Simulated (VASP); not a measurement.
A run of VASP 6.6.1:

INCAR

```
SYSTEM = CrBr2
ALGO = Normal ; EDIFF = 1E-6
ENCUT = 520 ; GGA_COMPAT = .FALSE.
ISIF = 2 ; ISMEAR = 0
KPAR = 2 ; LASPH = .TRUE.
LCHARG = .FALSE. ; LMAXMIX = 4
LMIXTAU = .TRUE. ; LORBIT = 11
LORBMOM = .TRUE. ; LREAL = .FALSE.
LSORBIT = .TRUE. ; LWAVE = .FALSE.
MAGMOM = 0 0 0 0 0 0 3 0 0 ; METAGGA = R2SCAN
NELM = 120 ; PREC = Accurate
SIGMA = 0.02
```

Contents of KPOINTS:

```
k-points
0
G
  6 6 4
  0 0 0
```

POSCAR

```
CrBr2
1.0
    3.7446690000     -1.8310550000      0.0000000000
    3.7446690000      1.8310550000      0.0000000000
   -0.7268470000      0.0000000000      6.4659460000
Br Cr
2 1
Direct
    0.3542260000      0.3542260000      0.7667720000
    0.6457740000      0.6457740000      0.2332280000
    0.0000000000      0.0000000000      0.0000000000
```

Contents of KPOINTS_OPT:

```
path GYFLI,I1ZF1,YX1,XGN,MG
10
line-mode
reciprocal
 0.0000000000  0.0000000000  0.0000000000  G
 0.5000000000  0.5000000000 -1.0000000000  Y

 0.5000000000  0.5000000000 -1.0000000000  Y
 0.2559346213  0.2559346213 -1.3555755693  F

 0.2559346213  0.2559346213 -1.3555755693  F
 0.5000000000  0.5000000000 -0.5000000000  L

 0.5000000000  0.5000000000 -0.5000000000  L
 0.6972530148  0.3027469852 -0.5000000000  I

 0.3027469852 -0.3027469852  0.5000000000  I1
 0.0000000000  0.0000000000  0.5000000000  Z

 0.0000000000  0.0000000000  0.5000000000  Z
 0.7440653787  0.7440653787  0.3555755693  F1

 0.5000000000  0.5000000000 -1.0000000000  Y
 0.6248424556  0.3751575444 -1.0000000000  X1

 0.3751575444 -0.3751575444  0.0000000000  X
 0.0000000000  0.0000000000  0.0000000000  G

 0.0000000000  0.0000000000  0.0000000000  G
 0.5000000000  0.0000000000 -0.5000000000  N

 0.5000000000  0.0000000000  0.0000000000  M
 0.0000000000  0.0000000000  0.0000000000  G
```

Potentials or basis: VASP PAW PBE potentials, release 64 (Br, Cr_pv).

The run is started by

```sh
$ cat potpaw_PBE.64/Br/POTCAR potpaw_PBE.64/Cr_pv/POTCAR > POTCAR
$ mpirun -np 2 vasp_ncl > vasp.out
```

Hardware: 2 MPI ranks on Intel(R) Xeon(R) 6975P-C (Granite Rapids), with other jobs on the host.

Problem. Estimate the wall time of this run.

Solution. It took 38 min on 2 MPI ranks on Intel(R) Xeon(R) 6975P-C (Granite Rapids), with other jobs on the host, peak memory 0.96 GiB a rank. Counts: scf iterations 66, k points 76.
